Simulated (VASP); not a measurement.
# TiPd3 (Pm-3m) in VASP: further runs

TiPd3 is run at these levels: r2SCAN; tasks: relaxation of the atoms, single point.

Everything below comes from runs of VASP 6.6.1. Logs are shortened: lines on timing, memory, paths and dates and some standing lists are left out, and cuts for length are marked.

## (1) The cell of the first run

Symmetry: Pm-3m, No. 221, cubic system. Conventional cell: a = 3.869 Å, b = 3.869 Å, c = 3.869 Å, α = 90.00°, β = 90.00°, γ = 90.00°. Ti (site symmetry m-3m) has 12 Pd at 2.74 Å within 3.6 Å. Within 3.6 Å of Pd (site symmetry 4/mmm) lie 4 Ti at 2.74 Å and 8 Pd at 2.74 Å.

## (2) Relaxation of the atoms, r2SCAN

POSCAR

```
TiPd3
1.0
    3.8692429800      0.0000000000      0.0000000000
    0.0000000000      3.8692429800      0.0000000000
    0.0000000000      0.0000000000      3.8692429800
Ti Pd
1 3
Direct
    0.0000000000      0.0000000000      0.0000000000
    0.0000000000      0.5000000000      0.5000000000
    0.5000000000      0.0000000000      0.5000000000
    0.5000000000      0.5000000000      0.0000000000
```

INCAR.step1

```
SYSTEM = TiPd3
PREC     = Accurate       ! precision mode
ENCUT    = 520            ! plane-wave cutoff, eV
ISMEAR   = -1             ! smearing method
SIGMA    = 0.1            ! smearing width, eV
LREAL    = .FALSE.        ! projectors in reciprocal space
LASPH    = .TRUE.         ! aspherical terms in the spheres
NELM     = 100            ! most SCF steps
GGA      = PE             ! functional
ALGO     = Normal         ! electronic algorithm
EDIFF    = 1E-4           ! SCF threshold, eV
LWAVE    = .TRUE.         ! write WAVECAR
LCHARG   = .FALSE.        ! write CHGCAR
```

INCAR.step2

```
SYSTEM = TiPd3
PREC     = Accurate       ! precision mode
ENCUT    = 520            ! plane-wave cutoff, eV
EDIFF    = 1E-6           ! SCF threshold, eV
ISMEAR   = -1             ! smearing method
SIGMA    = 0.1            ! smearing width, eV
LREAL    = .FALSE.        ! projectors in reciprocal space
LASPH    = .TRUE.         ! aspherical terms in the spheres
NELM     = 100            ! most SCF steps
ALGO     = Normal         ! electronic algorithm
ISIF     = 2              ! what is computed and relaxed
LWAVE    = .FALSE.        ! write WAVECAR
LCHARG   = .FALSE.        ! write CHGCAR
METAGGA  = R2SCAN         ! meta-GGA
LMIXTAU  = .TRUE.       
IBRION   = 2              ! ionic algorithm
NSW      = 50             ! ionic steps
EDIFFG   = -0.01          ! ionic threshold
ISTART   = 1
```

KPOINTS

```
regular mesh
0
G
  9 9 9
  0 0 0
```

Potentials or basis: VASP PAW PBE potentials, release 64 (Ti_sv, Pd).

Started as:

```bash
$ cat potpaw_PBE.64/Ti_sv/POTCAR potpaw_PBE.64/Pd/POTCAR > POTCAR
$ cp INCAR.step1 INCAR
$ mpirun -np 1 vasp_std > vasp.out
$ cp INCAR.step2 INCAR
$ mpirun -np 1 vasp_std > vasp.out
```

OUTCAR:

```text
SYSTEM = TiPd3
   PREC = Accurate
   ENCUT = 520
   EDIFF = 1E-6
   ISMEAR = -1
   LREAL = .FALSE.
   LASPH = .TRUE.
   NELM = 100
   ISIF = 2
   METAGGA = R2SCAN
   IBRION = 2
   NSW = 50
   EDIFFG = -0.01
   ISTART = 1

 ion  position               nearest neighbor table
   1  0.000  0.000  0.000-   2 2.74   3 2.74   4 2.74   2 2.74   3 2.74   2 2.74   4 2.74   2 2.74
                             3 2.74   4 2.74   3 2.74   4 2.74
   2  0.000  0.500  0.500-   1 2.74   3 2.74   4 2.74   1 2.74   4 2.74   1 2.74   3 2.74   1 2.74
                             3 2.74   4 2.74   4 2.74   3 2.74
   3  0.500  0.000  0.500-   1 2.74   2 2.74   4 2.74   1 2.74   4 2.74   2 2.74   4 2.74   4 2.74
                             1 2.74   2 2.74   1 2.74   2 2.74
   4  0.500  0.500  0.000-   1 2.74   2 2.74   3 2.74   2 2.74   3 2.74   1 2.74   3 2.74   3 2.74
                             1 2.74   2 2.74   2 2.74   1 2.74

  LATTYP: Found a simple cubic cell.
 ALAT       =     3.8692429800

  Lattice vectors:

 A1 = (   3.8692429800,   0.0000000000,   0.0000000000)
 A2 = (   0.0000000000,   3.8692429800,   0.0000000000)
 A3 = (   0.0000000000,   0.0000000000,   3.8692429800)

Analysis of symmetry for initial positions (statically):
=====================================================================
 Subroutine PRICEL returns:
 Original cell was already a primitive cell.

 Routine SETGRP: Setting up the symmetry group for a
 simple cubic supercell.

 Subroutine GETGRP returns: Found 48 space group operations
 (whereof 48 operations were pure point group operations)
 out of a pool of 48 trial point group operations.

The static configuration has the point symmetry O_h .

Analysis of symmetry for dynamics (positions and initial velocities):
=====================================================================
 Subroutine PRICEL returns:
 Original cell was already a primitive cell.

 Routine SETGRP: Setting up the symmetry group for a
 simple cubic supercell.

 Subroutine GETGRP returns: Found 48 space group operations
 (whereof 48 operations were pure point group operations)
 out of a pool of 48 trial point group operations.

The dynamic configuration has the point symmetry O_h .

 Subroutine INISYM returns: Found 48 space group operations
 (whereof 48 operations are pure point group operations),
 and found     1 'primitive' translations

----------------------------------------------------------------------------------------

                                     Primitive cell

  volume of cell :      57.9266

  direct lattice vectors                    reciprocal lattice vectors
     3.869242980  0.000000000  0.000000000     0.258448489  0.000000000  0.000000000
     0.000000000  3.869242980  0.000000000     0.000000000  0.258448489  0.000000000
     0.000000000  0.000000000  3.869242980     0.000000000  0.000000000  0.258448489

  length of vectors
     3.869242980  3.869242980  3.869242980     0.258448489  0.258448489  0.258448489

  position of ions in fractional coordinates (direct lattice)
     0.000000000  0.000000000  0.000000000
     0.000000000  0.500000000  0.500000000
     0.500000000  0.000000000  0.500000000
     0.500000000  0.500000000  0.000000000

  ion indices of the primitive-cell ions
   primitive index   ion index
                 1           1
                 2           2
                 3           3
                 4           4

----------------------------------------------------------------------------------------

 KPOINTS: regular mesh

Automatic generation of k-mesh.
 Grid dimensions read from file:
 generate k-points for:    9    9    9

 Generating k-lattice:

  Cartesian coordinates                     Fractional coordinates (reciprocal lattice)
     0.028716499  0.000000000  0.000000000     0.111111111  0.000000000  0.000000000
     0.000000000  0.028716499  0.000000000     0.000000000  0.111111111  0.000000000
     0.000000000  0.000000000  0.028716499     0.000000000  0.000000000  0.111111111

  Length of vectors
     0.028716499  0.028716499  0.028716499

  Shift w.r.t. Gamma in fractional coordinates (k-lattice)
     0.000000000  0.000000000  0.000000000

 Subroutine IBZKPT returns following result:
 ===========================================

 Found     35 irreducible k-points:

 Following reciprocal coordinates:
            Coordinates               Weight
  0.000000  0.000000  0.000000      1.000000
  0.111111  0.000000  0.000000      6.000000
  0.222222  0.000000  0.000000      6.000000
  0.333333  0.000000  0.000000      6.000000
  0.444444  0.000000  0.000000      6.000000
  0.111111  0.111111  0.000000     12.000000
[... 16 lines left out ...]
  0.333333  0.333333  0.111111     24.000000
  0.444444  0.333333  0.111111     48.000000
 [... further k-points ...]
   k-points           NKPTS =     35   k-points in BZ     NKDIM =     35   number of bands    NBANDS=     25
   number of dos      NEDOS =    301   number of ions     NIONS =      4
   total plane-waves  NPLWV =  27000
   dimension x,y,z NGX =    30 NGY =   30 NGZ =   30
   dimension x,y,z NGXF=    60 NGYF=   60 NGZF=   60
   ions per type =               1   3
   NGX,Y,Z   is equivalent  to a cutoff of  12.89, 12.89, 12.89 a.u.
   NGXF,Y,Z  is equivalent  to a cutoff of  25.78, 25.78, 25.78 a.u.
 SYSTEM =  TiPd3
   PREC   = accura    normal or accurate (medium, high low for compatibility)
   ISTART =      1    job   : 0-new  1-cont  2-samecut
   ICHARG =      0    charge: 1-file 2-atom 10-const
   ISPIN  =      1    spin polarized calculation?
   LNONCOLLINEAR =      F non collinear calculations
   LSORBIT =      F    spin-orbit coupling
   LASPH  =      T    aspherical Exc in radial PAW
   ENCUT  =  520.0 eV  38.22 Ry    6.18 a.u.   7.19  7.19  7.19*2*pi/ulx,y,z
   NELM   =    100;   NELMIN=  2; NELMDL=  0     # of ELM steps
   EDIFF  = 0.1E-05   stopping-criterion for ELM
   LREAL  =      F    real-space projection
   EDIFFG = -.1E-01   stopping-criterion for IOM
   NSW    =     50    number of steps for IOM
   IBRION =      2    ionic relax: 0-MD 1-quasi-New 2-CG
   NFREE  =      1    steps in history (QN), initial steepest desc. (CG)
   ISIF   =      2    stress and relaxation
   ISYM   =      2    0-nonsym 1-usesym 2-fastsym
   POTIM  = 0.5000    time-step for ionic-motion
   TEBEG  =    0.0;   TEEND  =   0.0 temperature during run
   PSTRESS=    0.0 pullay stress
   NELECT =      42.0000    total number of electrons
   NUPDOWN=      -1.0000    fix difference up-down
   EMIN   =  10.00;   EMAX   =-10.00  energy-range for DOS
   EFERMI =   0.00;   METHOD = LEGACY
   ISMEAR =    -1;   SIGMA  =   0.10  broadening in eV -4-tet -1-fermi 0-gaus
   EFERMI_NEDOS =   21; number of points for ismear=-14 and -15
   IALGO  =     38    algorithm
   IMIX   =      4    mixing-type and parameters
     AMIX     =   0.40;   BMIX     =  1.00
     AMIX_MAG =   1.60;   BMIX_MAG =  1.00
  volume/ion in A,a.u.               =      14.48        97.73
  Fermi-wavevector in a.u.,A,eV,Ry     =   1.470727  2.779270 29.429898  2.163037
  Thomas-Fermi vector in A             =   2.585948
   LORBIT       =      0    0 simple, 1 ext, 2 COOP (PROOUT), +10 PAW based schemes
   METAGGA = R2SCAN    functional components
   LHFCALC =     F    Hartree Fock is set to
   AEXX    =    0.0000 exact exchange contribution
   IVDW    =     0    specifies the selected vdW correction
   LEPSILON=     F    determine dielectric tensor
   LRPA    =     F    only Hartree local field effects (RPA)
 conjugate gradient relaxation of ions
 non-spin polarized calculation
  energy-cutoff  :      520.00
  volume of cell :       57.93
 maximum number of plane-waves:      1584
 NGX is ok and might be reduce to    30
   NGX = 15   NGY = 15   NGZ = 15

 number of electron      42.0000014 magnetization

 Free energy of the ion-electron system (eV)
  ---------------------------------------------------
  ext. energy  EPLUGINS =         0.00000000
  ---------------------------------------------------
  free energy    TOTEN  =       -84.45013341 eV

  energy without entropy =      -84.40461307  energy(sigma->0) =      -84.42737324

 E-fermi :  10.9912     XC(G=0): -14.1645

 val. band max:       10.9864426412   @ k =   0.4444   0.0000   0.0000
 cond. band min:      11.1091149141   @ k =   0.4444   0.1111   0.0000
 fundamental gap:      0.1226722728
 Fermi energy:        10.9912257924

 k-point     1 :       0.0000    0.0000    0.0000
  band No.  band energies     occupation
      1     -49.5693      2.00000
      2     -24.7392      2.00000
      3     -24.7392      2.00000
      4     -24.7392      2.00000
      5       2.7011      2.00000
      6       4.4664      2.00000
[... 17 lines left out ...]
     24      12.8991      0.00000
     25      13.6438      0.00000

 k-point     2 :       0.1111    0.0000    0.0000
  band No.  band energies     occupation
      1     -49.5691      2.00000
      2     -24.7424      2.00000
      3     -24.7397      2.00000
      4     -24.7397      2.00000
      5       2.8601      2.00000
      6       4.5591      2.00000
[... 17 lines left out ...]
     24      12.3738      0.00000
     25      12.8917      0.00000

 k-point     3 :       0.2222    0.0000    0.0000
  band No.  band energies     occupation
      1     -49.5685      2.00000
      2     -24.7503      2.00000
      3     -24.7407      2.00000
      4     -24.7407      2.00000
      5       3.3182      2.00000
      6       4.8147      2.00000
[... 17 lines left out ...]
     24      12.0598      0.00005
     25      12.4491      0.00000

 k-point     4 :       0.3333    0.0000    0.0000
  band No.  band energies     occupation
      1     -49.5679      2.00000
      2     -24.7593      2.00000
      3     -24.7419      2.00000
      4     -24.7419      2.00000
      5       3.9967      2.00000
      6       5.0845      2.00000
[... 17 lines left out ...]
     24      11.8580      0.00034
     25      12.0633      0.00004
[... 477 lines left out ...]
 k-point    22 :       0.4444    0.2222    0.1111
  band No.  band energies     occupation
      1     -49.5672      2.00000
      2     -24.7622      2.00000
      3     -24.7502      2.00000
      4     -24.7451      2.00000
      5       5.0695      2.00000
      6       5.5006      2.00000
[... 17 lines left out ...]
     24      11.6354      0.00318
     25      11.9850      0.00010

 k-point    23 :       0.3333    0.3333    0.1111
  band No.  band energies     occupation
      1     -49.5671      2.00000
      2     -24.7581      2.00000
      3     -24.7543      2.00000
      4     -24.7456      2.00000
      5       4.9345      2.00000
      6       5.5114      2.00000
[... 17 lines left out ...]
     24      11.6211      0.00367
     25      11.9320      0.00016

 k-point    24 :       0.4444    0.3333    0.1111
  band No.  band energies     occupation
      1     -49.5669      2.00000
      2     -24.7602      2.00000
      3     -24.7553      2.00000
      4     -24.7461      2.00000
      5       5.3292      2.00000
      6       5.5921      2.00000
[... 17 lines left out ...]
     24      11.7774      0.00077
     25      11.8887      0.00025

 [... further k-points ...]
[... 5 lines left out ...]
  --------------------------------------------------------------------------------------
  -------------------------------------------------------------------------------------
  Total        1.7330352      1.7330352      1.7330352      0.0000000     -0.0000000      0.0000000
  in kB       47.9335906     47.9335906     47.9335906      0.0000000     -0.0000000      0.0000000
  external PRESSURE =      47.9335906 kB  Pullay stress =       0.0000000 kB

 VOLUME and BASIS-vectors are now :
 -----------------------------------------------------------------------------
  energy-cutoff  :      520.00
  volume of cell :       57.93
      direct lattice vectors                 reciprocal lattice vectors
     3.869242980  0.000000000  0.000000000     0.258448489  0.000000000  0.000000000
     0.000000000  3.869242980  0.000000000     0.000000000  0.258448489  0.000000000
     0.000000000  0.000000000  3.869242980     0.000000000  0.000000000  0.258448489

 POSITION                                       TOTAL-FORCE (eV/Angst)
 -----------------------------------------------------------------------------------
      0.00000      0.00000      0.00000         0.000000      0.000000      0.000000
      0.00000      1.93462      1.93462         0.000000      0.000000      0.000000
      1.93462      0.00000      1.93462         0.000000      0.000000      0.000000
      1.93462      1.93462      0.00000         0.000000      0.000000      0.000000
 -----------------------------------------------------------------------------------
    total drift:                                0.000000      0.000000     -0.000000

  FREE ENERGIE OF THE ION-ELECTRON SYSTEM (eV)
  ---------------------------------------------------
  free  energy   TOTEN  =       -84.4501334124 eV

  energy  without entropy=      -84.4046130744  energy(sigma->0) =      -84.42737324

 reached required accuracy - stopping structural energy minimisation
```

It took 2.8 min on 1 thread of Intel Xeon 6975P-C, shared host; peak memory 0.2 GiB.

What came out:

```
Free energy             : -84.4501 eV
Pressure after relaxing : 4.8 GPa
Band gap on the k mesh  : zero (bands 21 and 22 overlap by 1.33 eV)
```

Final structure:
```
Ti Pd
1.0
     3.86924    0.00000    0.00000
     0.00000    3.86924    0.00000
     0.00000    0.00000    3.86924
Ti Pd
1 3
Direct
  0.00000 0.00000 0.00000
  0.00000 0.50000 0.50000
  0.50000 0.00000 0.50000
  0.50000 0.50000 0.00000
```

Caveat: the relaxation stopped at its first step, so nothing moved; the PAW data sets were made with another functional, which shifts forces and pressure a little.

## (3) Single point, r2SCAN

This run uses another cell than the first one, of 13.89 Å³/atom.

POSCAR

```
TiPd3
1.0
    3.8158673000      0.0000000000      0.0000000000
    0.0000000000      3.8158673000      0.0000000000
    0.0000000000      0.0000000000      3.8158673000
Ti Pd
1 3
Direct
    0.0000000000      0.0000000000      0.0000000000
    0.0000000000      0.5000000000      0.5000000000
    0.5000000000      0.0000000000      0.5000000000
    0.5000000000      0.5000000000      0.0000000000
```

INCAR.step1

```
SYSTEM = TiPd3
ALGO = Normal ; EDIFF = 1E-4
ENCUT = 520 ; GGA = PE
ISMEAR = -1 ; LASPH = .TRUE.
LCHARG = .FALSE. ; LREAL = .FALSE.
LWAVE = .TRUE. ; NBANDS = 29
NELM = 100 ; PREC = Accurate
SIGMA = 0.1
```

INCAR.step2

```
SYSTEM = TiPd3
ALGO = Normal ; EDIFF = 1E-6
ENCUT = 520 ; ISIF = 2
ISMEAR = -1 ; ISTART = 1
LASPH = .TRUE. ; LCHARG = .FALSE.
LMIXTAU = .TRUE. ; LREAL = .FALSE.
LWAVE = .FALSE. ; METAGGA = R2SCAN
NBANDS = 29 ; NELM = 100
PREC = Accurate ; SIGMA = 0.1
```

KPOINTS

```
k-points
0
G
  9 9 9
  0 0 0
```

Potentials or basis: VASP PAW PBE potentials, release 64 (Ti_sv, Pd).

Started as:

```bash
$ cat potpaw_PBE.64/Ti_sv/POTCAR potpaw_PBE.64/Pd/POTCAR > POTCAR
$ cp INCAR.step1 INCAR
$ mpirun -np 1 vasp_std > vasp.out
$ cp INCAR.step2 INCAR
$ mpirun -np 1 vasp_std > vasp.out
```

It took 79 s on 1 thread of Intel Xeon 6975P-C (Granite Rapids), shared host; peak memory 0.19 GiB.

Results (log left out):

```
Free energy            : -84.3057 eV
Pressure               : 15.0 GPa
Band gap on the k mesh : zero (bands 21 and 22 overlap by 1.43 eV)
```

Levels at points of the mesh, in eV from the Fermi level:
```
           k point  band 18  band 19  band 20  band 21  band 22  band 23  band 24  band 25
(0.00, 0.00, 0.00)    -0.60    -0.60    -0.60     1.41     1.41     2.03     2.03     2.03
```

Caveat: the pressure is far from zero, so the cell isn’t at rest at this level; the potentials were made for another functional, which shifts forces and pressure.
